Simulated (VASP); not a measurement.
# TaGa3 (I4/mmm) in VASP: further runs

Runs on TaGa3. Level: PBE. Tasks: single point, relaxation of cell and atoms.

All numbers are computed with VASP 6.6.1; they aren't measurements. Logs are shortened: lines on timing, memory, paths and dates and some standing lists are left out, and cuts for length are marked.

## (1) The structure

The structure is tetragonal, space group I4/mmm (No. 139). Conventional cell: a = 3.831 Å, b = 3.831 Å, c = 8.762 Å, α = 90.00°, β = 90.00°, γ = 90.00°. Ta (site symmetry 4/mmm) is surrounded by 12 Ga at 2.71 to 2.91 Å. Ga (site symmetry 4/mmm) is surrounded by 4 Ta at 2.71 Å and 8 Ga at 2.91 Å. Ga (site symmetry -4m2) has 8 Ga at 2.71 to 2.91 Å and 4 Ta at 2.91 Å as nearest neighbours.

The cell comes from a database or a generator and needn't be the stable form of this composition.

## (2) Single point, PBE

INCAR

```
SYSTEM = TaGa3
  ALGO = Fast
  EDIFF = 1E-6
  ENCUT = 520
  GGA = PE
  ISIF = 2
  ISMEAR = 0
  LASPH = .True.
  LCHARG = .True.
  LELF = .True.
  LREAL = .False.
  LVHAR = .True.
  LWAVE = .False.
  NBANDS = 33
  NELM = 100
  PREC = Accurate
  SIGMA = 0.1
```

KPOINTS

```
k-points
0
Gamma
  6 6 6
  0 0 0
```

POSCAR

```
TaGa3
1.0
   -1.9156139685      1.9156139685      4.3811122122
    1.9156139685     -1.9156139685      4.3811122122
    1.9156139685      1.9156139685     -4.3811122122
Ta Ga
1 3
Direct
    0.0000000000      0.0000000000      0.0000000000
    0.5000000000      0.5000000000      0.0000000000
    0.7500000000      0.2500000000      0.5000000000
    0.2500000000      0.7500000000      0.5000000000
```

Potentials or basis: VASP PAW PBE potentials, release 64 (Ta_pv, Ga_d).

Started as:

```console
$ cat potpaw_PBE.64/Ta_pv/POTCAR potpaw_PBE.64/Ga_d/POTCAR > POTCAR
$ mpirun -np 1 vasp_std > vasp.out
```

OUTCAR:

```text
SYSTEM = TaGa3
   EDIFF = 1E-6
   ENCUT = 520
   GGA = PE
   ISIF = 2
   ISMEAR = 0
   LASPH = .True.
   LREAL = .False.
   NELM = 100
   PREC = Accurate

 ion  position               nearest neighbor table
   1  0.000  0.000  0.000-   2 2.71   2 2.71   2 2.71   2 2.71   4 2.91   3 2.91   4 2.91   4 2.91
                             3 2.91   3 2.91   4 2.91   3 2.91
   2  0.500  0.500  0.000-   1 2.71   1 2.71   1 2.71   1 2.71   4 2.91   3 2.91   4 2.91   3 2.91
                             4 2.91   4 2.91   3 2.91   3 2.91
   3  0.750  0.250  0.500-   4 2.71   4 2.71   4 2.71   4 2.71   2 2.91   1 2.91   2 2.91   1 2.91
                             2 2.91   2 2.91   1 2.91   1 2.91
   4  0.250  0.750  0.500-   3 2.71   3 2.71   3 2.71   3 2.71   2 2.91   1 2.91   2 2.91   2 2.91
                             1 2.91   1 2.91   2 2.91   1 2.91

  LATTYP: Found a body centered tetragonal cell.
 ALAT       =     3.8312279370
 C/A-ratio  =     2.2870538032

  Lattice vectors:

 A1 = (  -1.9156139685,   1.9156139685,   4.3811122122)
 A2 = (   1.9156139685,  -1.9156139685,   4.3811122122)
 A3 = (   1.9156139685,   1.9156139685,  -4.3811122122)

Analysis of symmetry for initial positions (statically):
=====================================================================
 Subroutine PRICEL returns:
 Original cell was already a primitive cell.

 Routine SETGRP: Setting up the symmetry group for a
 body centered tetragonal supercell.

 Subroutine GETGRP returns: Found 16 space group operations
 (whereof 16 operations were pure point group operations)
 out of a pool of 16 trial point group operations.

The static configuration has the point symmetry D_4h.

Analysis of symmetry for dynamics (positions and initial velocities):
=====================================================================
 Subroutine PRICEL returns:
 Original cell was already a primitive cell.

 Routine SETGRP: Setting up the symmetry group for a
 body centered tetragonal supercell.

 Subroutine GETGRP returns: Found 16 space group operations
 (whereof 16 operations were pure point group operations)
 out of a pool of 16 trial point group operations.

The dynamic configuration has the point symmetry D_4h.

 Subroutine INISYM returns: Found 16 space group operations
 (whereof 16 operations are pure point group operations),
 and found     1 'primitive' translations

----------------------------------------------------------------------------------------

                                     Primitive cell

  volume of cell :      64.3073

  direct lattice vectors                    reciprocal lattice vectors
    -1.915613968  1.915613968  4.381112212     0.000000000  0.261012922  0.114126271
     1.915613968 -1.915613968  4.381112212     0.261012922  0.000000000  0.114126271
     1.915613968  1.915613968 -4.381112212     0.261012922  0.261012922  0.000000000

  length of vectors
     5.151048240  5.151048240  5.151048240     0.284872869  0.284872869  0.369128015

  position of ions in fractional coordinates (direct lattice)
     0.000000000  0.000000000  0.000000000
     0.500000000  0.500000000  0.000000000
     0.750000000  0.250000000  0.500000000
     0.250000000  0.750000000  0.500000000

  ion indices of the primitive-cell ions
   primitive index   ion index
                 1           1
                 2           2
                 3           3
                 4           4

----------------------------------------------------------------------------------------

 KPOINTS: k-points

Automatic generation of k-mesh.
 Grid dimensions read from file:
 generate k-points for:    6    6    6

 Generating k-lattice:

  Cartesian coordinates                     Fractional coordinates (reciprocal lattice)
     0.000000000  0.043502154  0.019021045     0.166666667 -0.000000000  0.000000000
     0.043502154  0.000000000  0.019021045    -0.000000000  0.166666667  0.000000000
     0.043502154  0.043502154  0.000000000     0.000000000  0.000000000  0.166666667

  Length of vectors
     0.047478811  0.047478811  0.061521336

  Shift w.r.t. Gamma in fractional coordinates (k-lattice)
     0.000000000  0.000000000  0.000000000

 Subroutine IBZKPT returns following result:
 ===========================================

 Found     30 irreducible k-points:

 Following reciprocal coordinates:
            Coordinates               Weight
  0.000000  0.000000  0.000000      1.000000
  0.166667  0.000000  0.000000      8.000000
  0.333333 -0.000000  0.000000      8.000000
  0.500000  0.000000 -0.000000      4.000000
  0.166667  0.166667  0.000000      8.000000
  0.333333  0.166667  0.000000     16.000000
[... 16 lines left out ...]
 -0.333333 -0.333333  0.166667      8.000000
 -0.166667 -0.333333  0.166667      8.000000
 [... further k-points ...]
   k-points           NKPTS =     30   k-points in BZ     NKDIM =     30   number of bands    NBANDS=     33
   number of dos      NEDOS =    301   number of ions     NIONS =      4
   total plane-waves  NPLWV =  64000
   dimension x,y,z NGX =    40 NGY =   40 NGZ =   40
   dimension x,y,z NGXF=    80 NGYF=   80 NGZF=   80
   ions per type =               1   3
   NGX,Y,Z   is equivalent  to a cutoff of  12.91, 12.91, 12.91 a.u.
   NGXF,Y,Z  is equivalent  to a cutoff of  25.82, 25.82, 25.82 a.u.
 SYSTEM =  TaGa3
   PREC   = accura    normal or accurate (medium, high low for compatibility)
   ISTART =      0    job   : 0-new  1-cont  2-samecut
   ICHARG =      2    charge: 1-file 2-atom 10-const
   ISPIN  =      1    spin polarized calculation?
   LNONCOLLINEAR =      F non collinear calculations
   LSORBIT =      F    spin-orbit coupling
   LASPH  =      T    aspherical Exc in radial PAW
   ENCUT  =  520.0 eV  38.22 Ry    6.18 a.u.   9.58  9.58  9.58*2*pi/ulx,y,z
   NELM   =    100;   NELMIN=  2; NELMDL= -5     # of ELM steps
   EDIFF  = 0.1E-05   stopping-criterion for ELM
   LREAL  =      F    real-space projection
   EDIFFG = 0.1E-04   stopping-criterion for IOM
   NSW    =      0    number of steps for IOM
   IBRION =     -1    ionic relax: 0-MD 1-quasi-New 2-CG
   NFREE  =      0    steps in history (QN), initial steepest desc. (CG)
   ISIF   =      2    stress and relaxation
   ISYM   =      2    0-nonsym 1-usesym 2-fastsym
   POTIM  = 0.5000    time-step for ionic-motion
   TEBEG  =    0.0;   TEEND  =   0.0 temperature during run
   PSTRESS=    0.0 pullay stress
   NELECT =      50.0000    total number of electrons
   NUPDOWN=      -1.0000    fix difference up-down
   EMIN   =  10.00;   EMAX   =-10.00  energy-range for DOS
   EFERMI =   0.00;   METHOD = LEGACY
   ISMEAR =     0;   SIGMA  =   0.10  broadening in eV -4-tet -1-fermi 0-gaus
   EFERMI_NEDOS =   21; number of points for ismear=-14 and -15
   IALGO  =     68    algorithm
   IMIX   =      4    mixing-type and parameters
     AMIX     =   0.40;   BMIX     =  1.00
     AMIX_MAG =   1.60;   BMIX_MAG =  1.00
  volume/ion in A,a.u.               =      16.08       108.49
  Fermi-wavevector in a.u.,A,eV,Ry     =   1.505375  2.844746 30.832897  2.266154
  Thomas-Fermi vector in A             =   2.616232
   LORBIT       =      0    0 simple, 1 ext, 2 COOP (PROOUT), +10 PAW based schemes
   GGA     = PE    functional components
   LHFCALC =     F    Hartree Fock is set to
   AEXX    =    0.0000 exact exchange contribution
   IVDW    =     0    specifies the selected vdW correction
   LEPSILON=     F    determine dielectric tensor
   LRPA    =     F    only Hartree local field effects (RPA)
 non-spin polarized calculation
 RMM-DIIS sequential band-by-band and
 Gauss-broadening in eV      SIGMA  =   0.10
  energy-cutoff  :      520.00
  volume of cell :       64.31
 maximum number of plane-waves:      1744
 NGX is ok and might be reduce to    40
   NGX = 19   NGY = 19   NGZ = 19

 number of electron      49.9999992 magnetization

 Free energy of the ion-electron system (eV)
  ---------------------------------------------------
  ext. energy  EPLUGINS =         0.00000000
  ---------------------------------------------------
  free energy    TOTEN  =       -21.17982118 eV

  energy without entropy =      -21.17393538  energy(sigma->0) =      -21.17687828

 E-fermi :   7.4860     XC(G=0): -12.2243

 val. band max:        7.4700180796   @ k =   0.5000   0.5000   0.3333
 cond. band min:       7.5416783967   @ k =  -0.3333   0.5000   0.3333
 fundamental gap:      0.0716603170
 Fermi energy:         7.4859938749

 k-point     1 :       0.0000    0.0000    0.0000
  band No.  band energies     occupation
      1     -27.4986      2.00000
      2     -27.4986      2.00000
      3     -27.3107      2.00000
      4      -8.1144      2.00000
      5      -8.0401      2.00000
      6      -7.9799      2.00000
[... 25 lines left out ...]
     32      11.7120      0.00000
     33      12.2652      0.00000

 k-point     2 :       0.1667    0.0000    0.0000
  band No.  band energies     occupation
      1     -27.5109      2.00000
      2     -27.4980      2.00000
      3     -27.3101      2.00000
      4      -8.0750      2.00000
      5      -8.0282      2.00000
      6      -7.9596      2.00000
[... 25 lines left out ...]
     32      12.7792      0.00000
     33      14.3293      0.00000

 k-point     3 :       0.3333   -0.0000    0.0000
  band No.  band energies     occupation
      1     -27.5356      2.00000
      2     -27.4970      2.00000
      3     -27.3089      2.00000
      4      -8.0134      2.00000
      5      -7.9847      2.00000
      6      -7.9629      2.00000
[... 25 lines left out ...]
     32      13.3562      0.00000
     33      13.7879      0.00000

 k-point     4 :       0.5000    0.0000   -0.0000
  band No.  band energies     occupation
      1     -27.5478      2.00000
      2     -27.4965      2.00000
      3     -27.3084      2.00000
      4      -8.0031      2.00000
      5      -7.9898      2.00000
      6      -7.9333      2.00000
[... 25 lines left out ...]
     32      12.6680      0.00000
     33      15.7876      0.00000

 k-point     5 :       0.1667    0.1667    0.0000
  band No.  band energies     occupation
      1     -27.5112      2.00000
      2     -27.5089      2.00000
      3     -27.3098      2.00000
      4      -8.0574      2.00000
      5      -8.0253      2.00000
      6      -7.9744      2.00000
[... 604 lines left out ...]
 k-point    22 :      -0.1667    0.5000    0.1667
  band No.  band energies     occupation
      1     -27.5356      2.00000
      2     -27.4970      2.00000
      3     -27.3100      2.00000
      4      -8.0237      2.00000
      5      -8.0171      2.00000
      6      -7.9702      2.00000
[... 25 lines left out ...]
     32      12.9027      0.00000
     33      15.1857      0.00000

 k-point    23 :      -0.3333   -0.3333    0.1667
  band No.  band energies     occupation
      1     -27.5111      2.00000
      2     -27.5092      2.00000
      3     -27.3115      2.00000
      4      -8.0539      2.00000
      5      -8.0464      2.00000
      6      -8.0123      2.00000
[... 25 lines left out ...]
     32      12.9941      0.00000
     33      14.0109      0.00000

 k-point    24 :      -0.1667   -0.3333    0.1667
  band No.  band energies     occupation
      1     -27.5110      2.00000
      2     -27.4981      2.00000
      3     -27.3118      2.00000
      4      -8.0662      2.00000
      5      -8.0548      2.00000
      6      -8.0064      2.00000
[... 25 lines left out ...]
     32      12.9387      0.00000
     33      14.6328      0.00000

 [... further k-points ...]
[... 5 lines left out ...]
  --------------------------------------------------------------------------------------
  -------------------------------------------------------------------------------------
  Total        0.0620349      0.0620349     -0.0057807      0.0000000      0.0000000      0.0000000
  in kB        1.5455606      1.5455606     -0.1440230      0.0000000      0.0000000      0.0000000
  external PRESSURE =       0.9823661 kB  Pullay stress =       0.0000000 kB

 VOLUME and BASIS-vectors are now :
 -----------------------------------------------------------------------------
  energy-cutoff  :      520.00
  volume of cell :       64.31
      direct lattice vectors                 reciprocal lattice vectors
    -1.915613968  1.915613968  4.381112212     0.000000000  0.261012922  0.114126271
     1.915613968 -1.915613968  4.381112212     0.261012922  0.000000000  0.114126271
     1.915613968  1.915613968 -4.381112212     0.261012922  0.261012922  0.000000000

 POSITION                                       TOTAL-FORCE (eV/Angst)
 -----------------------------------------------------------------------------------
      0.00000      0.00000      0.00000         0.000000      0.000000      0.000000
      0.00000      0.00000      4.38111         0.000000      0.000000      0.000000
     -0.00000      1.91561      2.19056        -0.000000     -0.000000      0.000000
      1.91561     -0.00000      2.19056         0.000000     -0.000000     -0.000000
 -----------------------------------------------------------------------------------
    total drift:                               -0.000000     -0.000000      0.000000

  FREE ENERGIE OF THE ION-ELECTRON SYSTEM (eV)
  ---------------------------------------------------
  free  energy   TOTEN  =       -21.1798211802 eV

  energy  without entropy=      -21.1739353838  energy(sigma->0) =      -21.17687828
```

It took 1.7 min on 1 thread of AMD EPYC 7R13 (Zen 3), shared host; peak memory 0.23 GiB.

Results:

```
Free energy            : -21.1798 eV
Pressure               : 0.1 GPa
Band gap on the k mesh : none (metal or under the smearing width)
```

Caveat: the k mesh is coarse (spacing up to 0.39 Å⁻¹), so the values aren't converged. The run has no spin-orbit coupling, so splittings on Ta are missing.

[end of part 1 of 2]
